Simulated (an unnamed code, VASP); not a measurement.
# AlP: VASP beside the unnamed code, part 2 of 2

Aim: how closely do two programs agree when they are given the same cell, functional and k mesh? The cell is taken from a series of runs on this material, whose earlier steps may have relaxed, scaled, displaced or heated it; both programs get it as it stands.

VASP 6.6.1 and the unnamed code.

So far: Set-up; VASP: zone-centre phonons, PBE.

**3. The unnamed code: zone-centre phonons, PBE**

Level of this step: the unnamed code beside VASP: Kohn-Sham DFT, plane waves, PBE (unnamed code).

The unnamed code runs on its PAW soft_1 files.

The same cell, functional and mesh now go to the unnamed code, which takes its cutoff from its data sets.

The input, input.yaml:

```yaml
crystal:
  lattice:
    - [0.0, 2.7350975938, 2.7350975938]
    - [2.7350975938, 0.0, 2.7350975938]
    - [2.7350975938, 2.7350975938, 0.0]
  atoms:
    - { symbol: Al, position: [0.0, 0.0, 0.0] }
    - { symbol: P, position: [0.75, 0.75, 0.75] }
kpoints:
  mp_grid: { grid: [12, 12, 12] }
hamiltonian:
  xc: pbe
  pseudopotentials: { kind: paw, paw: { folder: soft_1 } }
scf:
  occupations: { method: fixed }
output:
  eigenvalues: true
phonons:
  method: dfpt
  dielectric: true
  rigid_motions: translations
```

On the command line:

```console
> dft run input.yaml --threads 4 --pin off --max-ram 10240MiB --backend cpu --events-out ev --progress --plain --runs-dir out
```

Numbers of over 12 decimals in the logs are rounded to 6 here.

What it wrote:

```text
Engine: dft, x86_64-unknown-linux-gnu
Pseudopotentials: kind: paw
Pseudopotential: Al, paw, valence charge 3, recommended cutoff 420 eV (normal), soft_1/Al.paw
Pseudopotential: P, paw, valence charge 5, recommended cutoff 420 eV (normal), soft_1/P.paw
Functional definition: PBE
  parameter kappa = 0.804
  parameter beta = 0.066725
  exchange = pbe_x(kappa = kappa, mu = beta*pi^2/3)
  correlation = pbe_c(beta = beta)
Crystal: 2 atoms, lattice volume = 40.921 Å³
Basis set: ecut = 420 eV, 821 PW (Γ), exchange–correlation on 54×54×54 points (8 copies of the dense FFT grid, shifted against one another)
Bands: 8, of which v1, the nominal top of the filled ones, is band 4 counted from 1 (3 counted from 0)
Symmetry: 24 space group operations
k-points: 280 of 1728 (irreducible under 4 space group operations, time reversal used)
Non-local potential: Al, projectors of the file, l = 0: 2, l = 1: 2, l = 2: 1
Non-local potential: P, projectors of the file, l = 0: 2, l = 1: 2, l = 2: 1
PAW form: soft (Blöchl's): semilocal exchange-correlation on the pseudo side does not see the compensation charge
PAW one-centre angular grid: Al, 110 points (default); XC on 64 Gauss nodes
PAW one-centre angular grid: P, 110 points (default); XC on 64 Gauss nodes
Initial density: superposition of atomic densities (chi_scale 0.1, normalization cell, long waves kept (reshape's long-wave potential 0.00 eV rms))
Initial wavefunctions: pseudopotential atomic-orbital guess
Functional: x = pbe(κ = 0.804, μ = 0.219515), c = pbe(β = 0.066725)
SCF iter   1: F=—  HF=-1294.715567 eV  |F-HF|=—  |Δ(HF+E_count)|=         —  Δρ=4.45e-2  dr2=1.05e0  ethr=3.10e-3  ⟨swp⟩=5.3  Hψ=16557  notcnv=0  defer=529
preconditioner: auto → none  [insulator: Δε(μ)=2.160 eV  Ē_g=10.193 eV  n_scr=8 (ndim 8)  ℏωp=16.4 eV  f_vac=0.000  ε∞_Penn≈3.6]
SCF iter   2: F=—  HF=-1294.456991 eV  |F-HF|=—  |Δ(HF+E_count)|=   2.59e-1  Δρ=1.88e-2  dr2=1.02e-1  ethr=3.10e-3  ⟨swp⟩=3.3  Hψ=6387  notcnv=0  defer=521
SCF iter   3: F=—  HF=-1294.442550 eV  |F-HF|=—  |Δ(HF+E_count)|=   1.44e-2  Δρ=6.34e-3  dr2=1.32e-2  ethr=1.27e-3  ⟨swp⟩=1.8  Hψ=2591  notcnv=0  defer=523
SCF iter   4: F=—  HF=-1294.441325 eV  |F-HF|=—  |Δ(HF+E_count)|=   1.23e-3  Δρ=4.90e-4  dr2=8.55e-5  ethr=1.65e-4  ⟨swp⟩=3.0  Hψ=3515  notcnv=0  defer=544
SCF iter   5: F=—  HF=-1294.441367 eV  |F-HF|=—  |Δ(HF+E_count)|=   4.25e-5  Δρ=6.61e-5  dr2=1.33e-6  ethr=1.07e-6  ⟨swp⟩=2.1  Hψ=3828  notcnv=0  defer=534
SCF iter   6: F=—  HF=-1294.441369 eV  |F-HF|=—  |Δ(HF+E_count)|=   1.61e-6  Δρ=1.33e-5  dr2=5.38e-8  ethr=1.66e-8  ⟨swp⟩=2.2  Hψ=3301  notcnv=0  defer=319
SCF iter   7: F=—  HF=-1294.441369 eV  |F-HF|=—  |Δ(HF+E_count)|=   1.60e-8  Δρ=9.24e-7  dr2=5.08e-10  ethr=6.73e-10  ⟨swp⟩=2.4  Hψ=3278  notcnv=0  defer=318
SCF iter   8: F=-1294.441369 eV  HF=-1294.441369 eV  |F-HF|=2.27e-13  |Δ(HF+E_count)|=  7.34e-11  Δρ=1.50e-7  dr2=5.64e-12  ethr=1.25e-12  ⟨swp⟩=10.4  Hψ=19036  notcnv=0
SCF 1 converged in 8 iterations: F = -1294.441369 eV  dr2 = 5.64e-12
  greatest PAW one-centre occupation: 0.773 electrons in one spin orbital (limit 2), on the P atom at site 1 (counted from 0), in its partial waves of l = 0
NSCF: frozen V_eff on 1 k-points
DFPT response loops at Γ: preconditioner auto → none (the input reference at scf.mixing.eps_inf says where Resta's filter doesn't serve); β = 0.50; Broyden in place of MSR1
── the response to a field inside a basis, on 12×12×12 k-points: an SCF that follows is theirs, and a resumed run solves both again ──
Bands: 5, of which v1, the nominal top of the filled ones, is band 4 counted from 1 (3 counted from 0)
k-points: 182 of 1728 (irreducible under 6 space group operations, time reversal used)
Initial density: handed on by an earlier stage of this run
Initial wavefunctions: pseudopotential atomic-orbital guess (no wavefunctions were taken with the density)
Eigensolver: Dense (182 Hₖ)
SCF iter   1: F=—  HF=-1294.440856 eV  |F-HF|=—  |Δ(HF+E_count)|=         —  Δρ=2.14e-5  dr2=4.45e-8  ethr=1.00e-1
preconditioner: auto → none  [insulator: Δε(μ)=1.687 eV  Ē_g=7.803 eV  n_scr=8 (ndim 8)  ℏωp=16.4 eV  f_vac=0.000  ε∞_Penn≈5.4]
SCF iter   2: F=-1294.440856 eV  HF=-1294.440856 eV  |F-HF|=1.02e-7  |Δ(HF+E_count)|=   2.95e-7  Δρ=1.10e-5  dr2=1.16e-8  ethr=5.57e-10
SCF 1 converged in 2 iterations: F = -1294.440856 eV  dr2 = 1.16e-8
DFPT response loops at Γ: mixed as the last ones told, above
SCF converged after 8 iterations
Free energy (F): -1294.441369 eV
Harris-Foulkes:  -1294.441369 eV  (|F-HF|=2.27e-13)
Internal energy: -1294.441369 eV  (E = F + TS)
E sigma→0 (E₀):  -1294.441369 eV
Fermi energy:    4.978260 eV
--- Per-component energies (eV) ---
  E_band       = 4.420215
  E_kinetic    = 92.044325
  E_local      = -78.789303  (includes V_loc(G=0)·N_el)
  E_nonlocal   = 42.588394
  E_hartree    = 25.179932
  E_xc         = -110.889218
  E_vxc        = -90.513834  (∫ρ·V_xc dr)
  E_paw        = -1027.735591  (= ΣΔE_a)
  E_vpaw       = -11.269227  (= ΣTr[D̂ρ^β])
  E_aug_tail   = -0.000002  (compensation charges beyond the density's cutoff)
  E_ewald      = -236.839905
  E_smearing   = -0.000000  (= −TS)
  E_closure    = 0.000000  (closes the sum)
  Σ components = -1294.441369   (vs F -1294.441369, Δ=0.00e0)
--- Band table (eV; the first three rows and the last of 280) ---
  k-point 0: bands = ["-6.4875", "4.9783", "4.9783", "4.9783", "8.2390", "9.5344", "9.5344", "9.5344"]
  k-point 1: bands = ["-6.4109", "4.3489", "4.9087", "4.9087", "8.5876", "9.6716", "9.6716", "9.6779"]
  k-point 2: bands = ["-6.1867", "3.1144", "4.7381", "4.7381", "8.5835", "9.9649", "9.9649", "10.6118"]
  k-point 279: bands = ["-4.1196", "0.0801", "1.8329", "2.1902", "9.2971", "10.8917", "11.1113", "11.3394"]
--- Phonons (Γ-DFPT): 2 representative perturbations + reference, on 280 of 1728 k-points (Σ response iterations 6) ---
  k mesh reduced under 4 symmetry operations, with k and −k counted as one. Each operation leaves every solved perturbation unchanged. A smaller set is not considered because the run solves the response to a homogeneous field
  ASR residual: 1.777e-5 → 0.000e0 eV/Å²; symmetrization residual: 5.723e-7 eV/Å²
  ASR residual per site (eV/Å²): 1.11e-5 1.78e-5
  Γ frequencies (cm⁻¹): 0.00 0.00 0.00 436.96 436.96 436.96
  ε∞ (high-frequency dielectric tensor):
        8.086558     0.000000    -0.000000
        0.000000     8.086558     0.000000
       -0.000000     0.000000     8.086558
  ε⁰ (static dielectric tensor: ions relaxed, cell fixed):
       10.262758    -0.000000    -0.000000
       -0.000000    10.262758     0.000000
       -0.000000     0.000000    10.262758
  ε⁰ − ε∞ (ionic part):
        2.176200    -0.000000    -0.000000
       -0.000000     2.176200     0.000000
       -0.000000     0.000000     2.176200
  softest optical mode at Γ: 436.96 cm⁻¹; the repairs (sum rule, projections) moved no ω² at Γ by more than (0.44 cm⁻¹)²
  Born effective charges Z* (e; rows j = field, columns β = displacement):
    site 0:
         2.23224   -0.00000   -0.00000
         0.00000    2.23224    0.00000
        -0.00000    0.00000    2.23224
    site 1:
        -2.23224    0.00000    0.00000
        -0.00000   -2.23224   -0.00000
         0.00000   -0.00000   -2.23224
  Z* charge neutrality: 5.385e-5 e pre-enforcement
  solved inside a basis spanned on kpoints, on 12×12×12 k-points, its susceptibility summed on 16×16×16: ε∞ is read to err by 2.2e-2, Z* by 7.2e-3 e (field_mesh: kpoints solves on kpoints); Z* is corrected for what the basis lacks
  optical modes at Γ without the LO–TO term, one row a degenerate level:
      ω (cm⁻¹)  modes    IR ((D/Å)²/amu)
        436.96      3            23.9166
  optical modes at Γ + LO–TO along q̂ = [1.0000, 0.0000, 0.0000]:
      ω (cm⁻¹)  modes    IR ((D/Å)²/amu)
        436.96      2            15.9444
        492.26      1             7.9722
  optical modes at Γ + LO–TO along q̂ = [0.0000, 1.0000, 0.0000]:
      ω (cm⁻¹)  modes    IR ((D/Å)²/amu)
        436.96      2            15.9444
        492.26      1             7.9722
  optical modes at Γ + LO–TO along q̂ = [0.0000, 0.0000, 1.0000]:
      ω (cm⁻¹)  modes    IR ((D/Å)²/amu)
        436.96      2            15.9444
        492.26      1             7.9722
```

The job ended after 14 s (4 threads of AMD EPYC 7B13 (Zen 3), shared host; peak memory 0.65 GiB).

**4. Differences**

Known differences besides the potentials themselves: fixed occupations in the unnamed code, narrow Gaussian smearing in VASP; VASP's response is taken on the typed mesh, the unnamed code refines its own for the field response alone; the cutoff is 420 eV in the unnamed code and 500 eV in VASP. Total energies have different zeros and are not compared.

The two programs side by side:

```
                                     quantity  unnamed  VASP  difference
                                        ε∞ xx    8.09   8.12     -0.43 %
                                        ε∞ yy    8.09   8.12     -0.43 %
                                        ε∞ zz    8.09   8.12     -0.43 %
Born charge of Al1 (mean of the diagonal) (e)    2.23   2.23        0.00
 Born charge of P2 (mean of the diagonal) (e)   -2.23  -2.23        0.00
                   optical mode 1 to 3 (cm⁻¹)   437.0  436.5     +0.11 %
```

Modes are paired by rising frequency, not by their patterns, so a pair may set unlike modes beside each other; they are those without the splitting of longitudinal modes.

**5. Results**

```
r.m.s. difference of the optical zone-centre modes, each program's sorted by frequency (zone-centre phonons, PBE) : 0.49 cm⁻¹
```

**Reading.** The r.m.s. difference of the optical zone-centre modes, each program's sorted by frequency is 0.49 cm⁻¹ (zone-centre phonons, PBE). How closely two codes agree says nothing of how well the functional describes the real material.

[Lines on the potential files, build, host, timing and source positions are cut from VASP's logs without a mark.]

[Logs are printed without paths, hosts, clocks, repeated set-up lines and the standing remarks that a program may print on its own settings, such as how far it seeks lower states.]

[Hosts, paths, dates, database ids (printed as entryN), source tags and the programs' standing remarks are cut or masked in the printed files.]

[VASP runs that did not converge can be left out without a line of their own.]
